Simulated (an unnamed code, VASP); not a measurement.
## YSb in two plane-wave programs

One calculation is typed for both programs; each brings its own data sets. How far apart do they land? The cell is taken from a series of runs on this material, whose earlier steps may have relaxed, scaled, displaced or heated it; both programs get it as it stands.

Calculated with the unnamed code; plane waves, with VASP 6.6.1 beside it; BLYP with D3(BJ).

## 1. Set-up

The structure is cubic, space group Fm-3m (No. 225). The conventional cell has a = 6.165 Å, b = 6.165 Å, c = 6.165 Å, α = 90.00°, β = 90.00°, γ = 90.00°. Nearest to Y lie 6 Sb at 3.08 Å. Nearest to Sb lie 6 Y at 3.08 Å. Farther neighbours are not listed.

As a file:

```
Y Sb
1.0
     0.00000    3.08225    3.08225
     3.08225    0.00000    3.08225
     3.08225    3.08225    0.00000
Y Sb
1 1
Direct
  0.50000 0.50000 0.50000
  0.00000 0.00000 0.00000
```

## 2. VASP: relaxation of cell and atoms, BLYP with D3(BJ)

The relaxed volume is the usual yardstick between codes: in a stiff, nearly cubic crystal its relative difference is about their pressure difference at one cell divided by the bulk modulus.

Lines of VASP's logs that name or quote its potential files are left out.

INCAR

```
SYSTEM = YSb
AGGAC = 1.0
AGGAX = 1.0
ALDAC = 0.0
ALDAX = 1.0
ALGO = Normal
EDIFF = 1E-6
EDIFFG = -0.005
ENCUT = 600
GGA = B5
IBRION = 2
ISIF = 3
ISMEAR = 0
IVDW = 12
LASPH = .True.
LCHARG = .False.
LREAL = .False.
LWAVE = .False.
NELM = 80
NSW = 80
PREC = Accurate
SIGMA = 0.1
VDW_A1 = 0.4298
VDW_A2 = 4.2359
VDW_S6 = 1.0
VDW_S8 = 2.6996
```

POSCAR

```
YSb
1.0
    0.0000000000      3.0822500000      3.0822500000
    3.0822500000      0.0000000000      3.0822500000
    3.0822500000      3.0822500000      0.0000000000
Y Sb
1 1
Direct
    0.5000000000      0.5000000000      0.5000000000
    0.0000000000      0.0000000000      0.0000000000
```

KPOINTS

```
k-points
0
Gamma
  10 10 10
  0 0 0
```

PAW data sets: Y_sv and Sb (PBE family, release 64).

The run is started by

```
> mpirun -np 1 vasp_std > vasp.out
```

Numbers of over 12 decimals in the logs are rounded to 6 here.

The program printed:

```text
[banner, memory and clock lines left out]
POSCAR found type information on POSCAR Y Sb
 POSCAR found :  2 types and       2 ions
|                                                                             |
|                                                                             |
|     You enforced a specific xc type in the INCAR file but a different       |
|     [... a line on the potential file left out ...]
|     I HOPE YOU KNOW WHAT YOU ARE DOING!                                     |
|                                                                             |

 LDA part: xc-table for (Slater(with rela. corr.)+VWN5), standard interpolation
 POSCAR, INCAR and KPOINTS ok, starting setup
 FFT: planning ... GRIDC
 FFT: planning ... GRID_SOFT
 FFT: planning ... GRID
 WAVECAR not read
 entering main loop
N       E                     dE             d eps       ncg     rms          rms(c)
DAV:   1     0.629238278259E+02    0.62924E+02   -0.78326E+03  1128   0.130E+03
DAV:   2    -0.710294168478E+01   -0.70027E+02   -0.66073E+02  1336   0.249E+02
DAV:   3    -0.120140472283E+02   -0.49111E+01   -0.48008E+01  2052   0.472E+01
DAV:   4    -0.121421578793E+02   -0.12811E+00   -0.12785E+00  1480   0.736E+00
DAV:   5    -0.121464552860E+02   -0.42974E-02   -0.42966E-02  1672   0.117E+00    0.248E+01
DAV:   6    -0.113101971732E+02    0.83626E+00   -0.17977E+00  1304   0.725E+00    0.179E+01
DAV:   7    -0.112890659499E+02    0.21131E-01   -0.10142E+00  1576   0.549E+00    0.466E+00
DAV:   8    -0.112681796934E+02    0.20886E-01   -0.29583E-01  1276   0.328E+00    0.440E-01
DAV:   9    -0.112638958129E+02    0.42839E-02   -0.33175E-02  1344   0.112E+00    0.256E-01
DAV:  10    -0.112637924956E+02    0.10332E-03   -0.11166E-03  1476   0.285E-01    0.215E-01
DAV:  11    -0.112638053200E+02   -0.12824E-04   -0.34081E-04  1424   0.156E-01    0.738E-02
DAV:  12    -0.112638070538E+02   -0.17338E-05   -0.20189E-05  1664   0.360E-02    0.220E-02
DAV:  13    -0.112638087250E+02   -0.16712E-05   -0.49285E-06  1448   0.177E-02    0.175E-02
DAV:  14    -0.112638084529E+02    0.27209E-06   -0.48565E-07   764   0.505E-03
   1 F= -.13351271E+02 E0= -.13350294E+02  d E =-.133513E+02
       N       E                     dE             d eps       ncg     rms          rms(c)
DAV:   1    -0.112822251237E+02   -0.18416E-01   -0.20041E+00  1276   0.108E+01    0.220E+00
DAV:   2    -0.112147769994E+02    0.67448E-01   -0.21216E-01  1364   0.404E+00    0.122E+00
DAV:   3    -0.111887218546E+02    0.26055E-01   -0.12201E-01  1816   0.221E+00    0.108E+00
DAV:   4    -0.111912540153E+02   -0.25322E-02   -0.72207E-03  1356   0.771E-01    0.421E-01
DAV:   5    -0.111920434591E+02   -0.78944E-03   -0.52912E-03  2076   0.341E-01    0.113E-01
DAV:   6    -0.111922886560E+02   -0.24520E-03   -0.36603E-04  2052   0.112E-01    0.538E-02
DAV:   7    -0.111923147070E+02   -0.26051E-04   -0.22259E-05  1472   0.349E-02    0.244E-02
DAV:   8    -0.111923192337E+02   -0.45267E-05   -0.98541E-06  1744   0.224E-02    0.547E-03
DAV:   9    -0.111923187757E+02    0.45801E-06   -0.25351E-07   860   0.429E-03
   2 F= -.13353859E+02 E0= -.13352812E+02  d E =-.258804E-02
       N       E                     dE             d eps       ncg     rms          rms(c)
DAV:   1    -0.112377699508E+02   -0.45451E-01   -0.30775E-01  1204   0.431E+00    0.841E-01
DAV:   2    -0.112285528600E+02    0.92171E-02   -0.38017E-02  1348   0.164E+00    0.507E-01
DAV:   3    -0.112238910021E+02    0.46619E-02   -0.18351E-02  1856   0.881E-01    0.445E-01
DAV:   4    -0.112243064596E+02   -0.41546E-03   -0.11912E-03  1360   0.315E-01    0.194E-01
DAV:   5    -0.112244197160E+02   -0.11326E-03   -0.10719E-03  2056   0.151E-01    0.430E-02
DAV:   6    -0.112244526002E+02   -0.32884E-04   -0.46259E-05  1740   0.443E-02    0.215E-02
DAV:   7    -0.112244590043E+02   -0.64041E-05   -0.96764E-06  1760   0.155E-02    0.106E-02
DAV:   8    -0.112244599688E+02   -0.96456E-06   -0.18390E-06  1236   0.117E-02
   3 F= -.13356021E+02 E0= -.13354998E+02  d E =-.475016E-02
[... lines that VASP prints between these steps are left out, but for these:]
 reached required accuracy - stopping structural energy minimisation
```

Parts of OUTCAR (step 2):

```text
 ion  position               nearest neighbor table
   1  0.500  0.500  0.500-   2 3.08   2 3.08   2 3.08   2 3.08   2 3.08   2 3.08
   2  0.000  0.000  0.000-   1 3.08   1 3.08   1 3.08   1 3.08   1 3.08   1 3.08

----------------------------------------------------------------------------------------

  volume of cell :      58.5644

  direct lattice vectors                    reciprocal lattice vectors
     0.000000000  3.082250000  3.082250000    -0.162219158  0.162219158  0.162219158
     3.082250000  0.000000000  3.082250000     0.162219158 -0.162219158  0.162219158
     3.082250000  3.082250000  0.000000000     0.162219158  0.162219158 -0.162219158

 Following reciprocal coordinates:
            Coordinates               Weight
  0.000000  0.000000  0.000000      1.000000
  0.100000  0.000000  0.000000      8.000000
  0.200000  0.000000  0.000000      8.000000
  0.300000  0.000000  0.000000      8.000000
  0.400000  0.000000  0.000000      8.000000
  0.500000  0.000000  0.000000      4.000000
  0.100000  0.100000  0.000000      6.000000
  0.200000  0.100000  0.000000     24.000000
  0.300000  0.100000  0.000000     24.000000
  0.400000  0.100000  0.000000     24.000000
  0.500000  0.100000  0.000000     24.000000
 -0.400000  0.100000  0.000000     24.000000
 -0.300000  0.100000  0.000000     24.000000
 -0.200000  0.100000  0.000000     24.000000
[...]
2     -17.0524      2.00000
      3     -16.9985      2.00000
      4     -16.9941      2.00000
      5      -3.3195      2.00000
      6       3.2754      2.00000
      7       4.5487      2.00000
      8       4.8334      2.00000
      9       7.2546      0.00000
     10       8.0999      0.00000
     11       8.3401      0.00000
     12       9.8705      0.00000

 k-point    10 :       0.4000    0.1000    0.0000
  band No.  band energies     occupation
      1     -36.9425      2.00000
      2     -17.0819      2.00000
      3     -16.9988      2.00000
      4     -16.9970      2.00000
      5      -2.8902      2.00000
      6       2.3782      2.00000
      7       4.1049      2.00000
      8       4.3570      2.00000
      9       7.7365      0.00000
     10       8.5900      0.00000
     11       8.7459      0.00000
     12      10.7847      0.00000

 k-point    11 :       0.5000    0.1000    0.0000
  band No.  band energies     occupation
      1     -36.9417      2.00000
      2     -17.0978      2.00000
      3     -17.0005      2.00000
      4     -16.9971      2.00000
      5      -2.6032      2.00000
      6       1.8619      2.00000
      7       3.9394      2.00000
      8       4.0942      2.00000
      9       8.3285      0.00000
     10       8.8006      0.00000
     11       9.0128      0.00000
     12      10.0911      0.00000

 k-point    12 :      -0.4000    0.1000    0.0000
  band No.  band energies     occupation
      1     -36.9419      2.00000
      2     -17.0943      2.00000
      3     -17.0032      2.00000
      4     -16.9940      2.00000
      5      -2.6618      2.00000
      6       1.9622      2.00000
      7       4.0272      2.00000
      8       4.0633      2.00000
      9       8.4913      0.00000
     10       8.4993      0.00000
     11       8.9026      0.00000
     12      10.3224      0.00000

 [... further k-points ...]

------------------------ aborting loop because EDIFF is reached ----------------------------------------

 Edisp (eV)   -2.13156

 E8    (eV) :    -1.6600

  FORCE on cell =-STRESS in cart. coord.  units (eV):
  Direction    XX          YY          ZZ          XY          YZ          ZX
  --------------------------------------------------------------------------------------
  augment    -1.87742    -1.87742    -1.87742    -0.00000    -0.00000    -0.00000
  -------------------------------------------------------------------------------------
  Total      -0.00053    -0.00053    -0.00053     0.00000    -0.00000     0.00000
  in kB      -0.01486    -0.01486    -0.01486     0.00000    -0.00000     0.00000
  external pressure =       -0.01 kB  Pullay stress =        0.00 kB

 VOLUME and BASIS-vectors are now :
 -----------------------------------------------------------------------------
  energy-cutoff  :      600.00
  volume of cell :       57.39
      direct lattice vectors                 reciprocal lattice vectors
     0.000000000  3.061476719  3.061476719    -0.163319877  0.163319877  0.163319877
     3.061476719  0.000000000  3.061476719     0.163319877 -0.163319877  0.163319877
     3.061476719  3.061476719 -0.000000000     0.163319877  0.163319877 -0.163319877

 POSITION                                       TOTAL-FORCE (eV/Angst)
 -----------------------------------------------------------------------------------
      3.06148      3.06148      3.06148        -0.000000     -0.000000     -0.000000
      0.00000      0.00000      0.00000         0.000000      0.000000      0.000000
 -----------------------------------------------------------------------------------
    total drift:                                0.000000      0.000000      0.000000

  FREE ENERGIE OF THE ION-ELECTRON SYSTEM (eV)
  ---------------------------------------------------
  free  energy   TOTEN  =       -13.3560212089 eV

  energy  without entropy=      -13.3539756052  energy(sigma->0) =      -13.35499841

 reached required accuracy - stopping structural energy minimisation

[... 12 further parts left out ...]
```

CONTCAR:

```
YSb
   1.00000000000000
     0.0000000000000000    3.0614767190712580    3.0614767190712580
     3.0614767190712580    0.0000000000000000    3.0614767190712580
     3.0614767190712580    3.0614767190712580   -0.0000000000000000
  Y               Sb
     1     1
Direct
     0.5000000000000000    0.5000000000000000    0.5000000000000000
     0.0000000000000000    0.0000000000000000    0.0000000000000000
```

## 3. The unnamed code: relaxation of cell and atoms, BLYP with D3(BJ)

The unnamed code runs on its default PAW (the set named soft_2) files.

The same cell, functional (in two slightly different forms), mesh and smearing now go to the unnamed code, which takes its cutoff from its data sets.

input.yaml

```yaml
crystal:
  lattice:
    - [0.0, 3.08225, 3.08225]
    - [3.08225, 0.0, 3.08225]
    - [3.08225, 3.08225, 0.0]
  atoms:
    - { symbol: "Y", position: [0.5, 0.5, 0.5] }
    - { symbol: Sb, position: [0.0, 0.0, 0.0] }
kpoints:
  mp_grid: { grid: [10, 10, 10] }
hamiltonian:
  xc: blyp
  dispersion: d3bj
scf:
  occupations: { method: gaussian, width: 0.1 }
output:
  forces: true
  stress: true
  eigenvalues: true
relax:
  adjacent_minimum: "off"
  f_tol: 0.005
  max_steps: 60
  cell: { stress_tol: 0.03 }
```

The run is started by

```
> dft run input.yaml --threads 4 --pin off --max-ram 8192MiB --backend cpu --events-out ev --progress --plain --runs-dir out
```

The program printed:

```text
Engine: dft, aarch64-unknown-linux-gnu
Pseudopotentials: kind: paw
Pseudopotential: Y, paw, valence charge 11, recommended cutoff 420 eV (normal), Y.paw
Pseudopotential: Sb, paw, valence charge 15, recommended cutoff 420 eV (normal), Sb.paw
Functional definition: BLYP
  parameter beta = 0.0042
  parameter a = 0.04918
  parameter b = 0.132
  parameter c = 0.2533
  parameter d = 0.349
  exchange = b88_x(beta = beta)
  correlation = lyp_c(a = a, b = b, c = c, d = d)
Crystal: 2 atoms, lattice volume = 58.564 Å³
Basis set: ecut = 420 eV, 1139 PW (Γ), exchange–correlation on 60×60×60 points (8 copies of the dense FFT grid, shifted against one another)
Bands: 17, of which v1, the nominal top of the filled ones, is band 13 counted from 1 (12 counted from 0)
Symmetry: 48 space group operations
Space group: Fm-3m (ITA 225), of the structure as read, at distance tolerance 3.9e-5 Å
k-points: 47 of 1000
Non-local potential: Y, projectors of the file, l = 0: 3, l = 1: 2, l = 2: 2, l = 3: 1
Non-local potential: Sb, projectors of the file, l = 0: 2, l = 1: 2, l = 2: 2, l = 3: 2
PAW form: soft (Blöchl's): semilocal exchange-correlation on the pseudo side does not see the compensation charge
PAW frozen core: Y, regenerated for the run's functional, and the local potential with it (the file was generated under x = pbe(κ = 0.804, μ = 0.219515), c = pbe(β = 0.066725))
PAW frozen core: Sb, regenerated for the run's functional, and the local potential with it (the file was generated under x = pbe(κ = 0.804, μ = 0.219515), c = pbe(β = 0.066725))
PAW one-centre angular grid: Y, 590 points (default); XC on 64 Gauss nodes
PAW one-centre angular grid: Sb, 590 points (default); XC on 64 Gauss nodes
Initial density: superposition of atomic densities (neutral atoms: chi_scale 0, normalization atom), corrected by the library's trained network
Initial wavefunctions: pseudopotential atomic-orbital guess
Functional: x = b88, c = lyp
SCF iter   1: F=—  HF=-10366.924508 eV  |F-HF|=—  |Δ(HF+E_count)|=         —  Δρ=6.57e-3  dr2=4.23e-2  ethr=1.77e-3  ⟨swp⟩=6.0  Hψ=3959  notcnv=0
preconditioner: auto → Kerker (q_TF=auto, 2.383 Å⁻¹)  [metal: Δε(μ)=0.097 eV  Ē_g=6.490 eV  σ=0.100 eV  W_gap=0.43  n_scr=14 (ndim 8)  ℏωp=13.7 eV  f_vac=0.000  D(μ)=0.29/eV (n_scr^D=0)]
SCF iter   2: F=—  HF=-10366.915214 eV  |F-HF|=—  |Δ(HF+E_count)|=   9.29e-3  Δρ=4.07e-3  dr2=1.53e-2  ethr=1.63e-4  ⟨swp⟩=1.3  Hψ=1199  notcnv=0
SCF iter   3: F=—  HF=-10366.911141 eV  |F-HF|=—  |Δ(HF+E_count)|=   4.07e-3  Δρ=1.07e-3  dr2=8.13e-4  ethr=5.89e-5  ⟨swp⟩=2.0  Hψ=978  notcnv=0
SCF iter   4: F=—  HF=-10366.911032 eV  |F-HF|=—  |Δ(HF+E_count)|=   1.08e-4  Δρ=4.79e-4  dr2=1.82e-4  ethr=3.13e-6  ⟨swp⟩=2.0  Hψ=1311  notcnv=0
SCF iter   5: F=—  HF=-10366.911087 eV  |F-HF|=—  |Δ(HF+E_count)|=   5.43e-5  Δρ=1.42e-4  dr2=1.02e-5  ethr=7.01e-7  ⟨swp⟩=3.0  Hψ=1229  notcnv=0
SCF iter   6: F=—  HF=-10366.911091 eV  |F-HF|=—  |Δ(HF+E_count)|=   4.28e-6  Δρ=3.99e-5  dr2=8.72e-7  ethr=3.92e-8  ⟨swp⟩=2.0  Hψ=1346  notcnv=0
SCF iter   7: F=-10366.911092 eV  HF=-10366.911092 eV  |F-HF|=2.88e-9  |Δ(HF+E_count)|=   9.87e-7  Δρ=8.51e-6  dr2=2.80e-8  ethr=3.85e-10  ⟨swp⟩=3.4  Hψ=3197  notcnv=0
SCF 1 converged in 7 iterations: F = -10366.911092 eV  dr2 = 2.80e-8
  greatest PAW one-centre occupation: 0.997 electrons in one spin orbital (limit 2), on the Sb atom at site 1 (counted from 0), in its partial waves of l = 2
relax step   1: F+E_penalty+E_count = -10366.91109201 eV  Δ(F+E_penalty+E_count) = +0.000e0 eV  max|allowed force component| = 1.778e-29 eV/Å  Δτ_max = 0.0000 Å  P = -1.519 GPa  Ω = 58.564 Å³  (7 SCF iters, dr2 threshold 1.00e-7 eV, accepted)
[...]
relax step   2: F+E_penalty+E_count = -10366.91366234 eV  Δ(F+E_penalty+E_count) = -2.570e-3 eV  max|allowed force component| = 1.124e-29 eV/Å  Δτ_max = 0.0000 Å  P = +1.333 GPa  Ω = 56.064 Å³  energy of the carried Pulay correction = +2.944e-4 eV  (6 SCF iters, dr2 threshold 2.00e-7 eV, accepted)
[...]
relax step   3: F+E_penalty+E_count = -10366.91802139 eV  Δ(F+E_penalty+E_count) = -4.359e-3 eV  max|allowed force component| = 1.297e-29 eV/Å  Δτ_max = 0.0000 Å  P = -0.047 GPa  Ω = 57.205 Å³  energy of the carried Pulay correction = +1.585e-4 eV  (5 SCF iters, dr2 threshold 2.00e-7 eV, accepted)
[...]
relax step   4: F+E_penalty+E_count = -10366.91803221 eV  Δ(F+E_penalty+E_count) = -1.081e-5 eV  max|allowed force component| = 8.858e-30 eV/Å  Δτ_max = 0.0000 Å  P = -0.002 GPa  Ω = 57.165 Å³  energy of the carried Pulay correction = +1.632e-4 eV  (3 SCF iters, dr2 threshold 5.59e-9 eV, accepted)
[...]
relax step   5: F+E_penalty+E_count = -10366.91786303 eV  Δ(F+E_penalty+E_count) = +1.692e-4 eV  max|allowed force component| = 7.757e-30 eV/Å  Δτ_max = 0.0000 Å  P = -0.000 GPa  Ω = 57.165 Å³  stress off target by 4.96e-4 GPa  SCF on the basis re-selected at this cell (its energy is not comparable with the rows above)  (5 SCF iters)
basis re-selected at this cell: Δ(F+E_penalty+E_count) = +1.692e-4 eV, ΔP = +0.001 GPa vs the last step (what re-selecting the basis moved, of the pressure what is left beyond the Pulay correction that the steps carried, after the strain that the cell walked since its last selection, with what the two solves' SCF thresholds leave and, on support functions, any second-order correction that the steps lacked; it is no m [...]
SCF converged after 5 iterations
Free energy (F): -10366.917863 eV
Harris-Foulkes:  -10366.917863 eV  (|F-HF|=3.64e-12)
Internal energy: -10366.915870 eV  (E = F + TS)
E sigma→0 (E₀):  -10366.916867 eV
Entropy (-TS):   -0.001993 eV (-0.996 meV/atom)
Fermi energy:    11.055026 eV
--- Per-component energies (eV) ---
  E_band       = -246.998058
  E_kinetic    = 517.208218
  E_local      = -2177.324888  (includes V_loc(G=0)·N_el)
  E_nonlocal   = 410.371364
  E_hartree    = 921.552621
  E_xc         = -309.656854
  E_vxc        = -292.135332  (∫ρ·V_xc dr)
  E_paw        = -7435.737967  (= ΣΔE_a)
  E_vpaw       = -548.222649  (= ΣTr[D̂ρ^β])
  E_aug_tail   = 0.000001  (compensation charges beyond the density's cutoff)
  E_ewald      = -2291.194211
  E_disp       = -2.140415  (pairwise vdW)
  E_core_change = 0.006261  (= ΣΔE_core)
  E_smearing   = -0.001993  (= −TS)
  E_closure    = -0.000000  (closes the sum)
  Σ components = -10366.917863   (vs F -10366.917863, Δ=0.00e0)
--- Forces (eV/Å), atoms counted from 1 ---
  atom   1  Y      0.00000000    -0.00000000     0.00000000
  atom   2  Sb    -0.00000000     0.00000000    -0.00000000
  max |Σ_I F_I| component: 1.39e-29 eV/Å
--- Stress (GPa, compression-positive) ---
       -0.000496      -0.000000      -0.000000
       -0.000000      -0.000496      -0.000000
       -0.000000      -0.000000      -0.000496
  P = ⅓ Tr σ = -0.0005 GPa (-0.005 kbar)
--- Band table (eV; the first three rows and the last of 47) ---
  k-point 0: bands = [... 9 lower, 0.9655, 11.7038, 11.7038, 11.7038, 12.0892, 12.0892, 12.0892, 12.6573]
  k-point 1: bands = [... 9 lower, 1.0731, 10.6827, 11.0013, 11.0013, 12.2717, 12.2717, 12.5338, 13.4582]
  k-point 2: bands = [... 9 lower, 1.3774, 9.3168, 10.1997, 10.1997, 12.6037, 12.6037, 12.7873, 14.7366]
  k-point 46: bands = [... 9 lower, 2.3058, 8.4329, 8.8137, 8.8498, 12.7935, 13.8346, 13.8352, 14.5487]
--- Relaxed structure (4 steps of the walk, 4 accepted, 1 SCFs on fresh bases) ---
  F+E_penalty+E_count = -10366.91786303 eV   max|allowed force component| = 7.757e-30 eV/Å   (the final SCF, on the basis selected at the relaxed cell)
  cell:  # Å, volume = 57.1651 Å³
    - [0, 3.057504, 3.057504]
    - [3.057504, 0, 3.057504]
    - [3.057504, 3.057504, 0]
  atoms:
    - { symbol: Y, position: [0.5, 0.5, 0.5] }
    - { symbol: Sb, position: [0, 0, 0] }
```

It took 6.5 s on 4 threads of Arm Neoverse N1, shared host; peak memory 0.4 GiB.

## 4. Comparison

Known differences besides the potentials themselves: the data sets hold 26 valence electrons in the unnamed code (on its default PAW (the set named soft_2) files) and 16 in VASP; the cutoff is 420 eV in the unnamed code and 600 eV in VASP; the unnamed code makes its cores anew for this functional, VASP keeps those of its PBE data sets; VASP's log shows a relativistic correction to its local exchange, the unnamed code's none; the unnamed code adds a Pulay correction to the stress that steers its cell, VASP none. Total energies have different zeros and are not compared.

The two programs side by side:

```tsv
quantity	unnamed code	VASP	difference
volume (Å³)	57.17	57.39	-0.39 %
edge a after relaxation, in the typed setting (Å)	4.324	4.330	-0.13 %
```

## 5. What came out

| Quantity | Value |
| --- | --- |
| difference in volume (relaxation of cell and atoms, BLYP with D3(BJ)) | -0.39 % |

The difference in volume is -0.39 % (relaxation of cell and atoms, BLYP with D3(BJ)), within the 1.2 % picked in this series as the mark of a large difference, as far as the stopping tolerances let one tell. The data sets hold unlike numbers of valence electrons (26 in the unnamed code and 16 in VASP), so part of the differences may come from the potentials. Such differences can come from data sets, numerical settings and the points named under the comparisons, not from the functional's error against experiment.

[Lines on the potential files, build, host, timing and source positions are cut from VASP's logs without a mark.]

[Logs are printed without paths, hosts, clocks, repeated set-up lines and the standing remarks that a program may print on its own settings, such as how far it seeks lower states.]

[Hosts, paths, dates, database ids (printed as entryN), source tags and the programs' standing remarks are cut or masked in the printed files.]

[VASP runs that did not converge can be left out without a line of their own.]
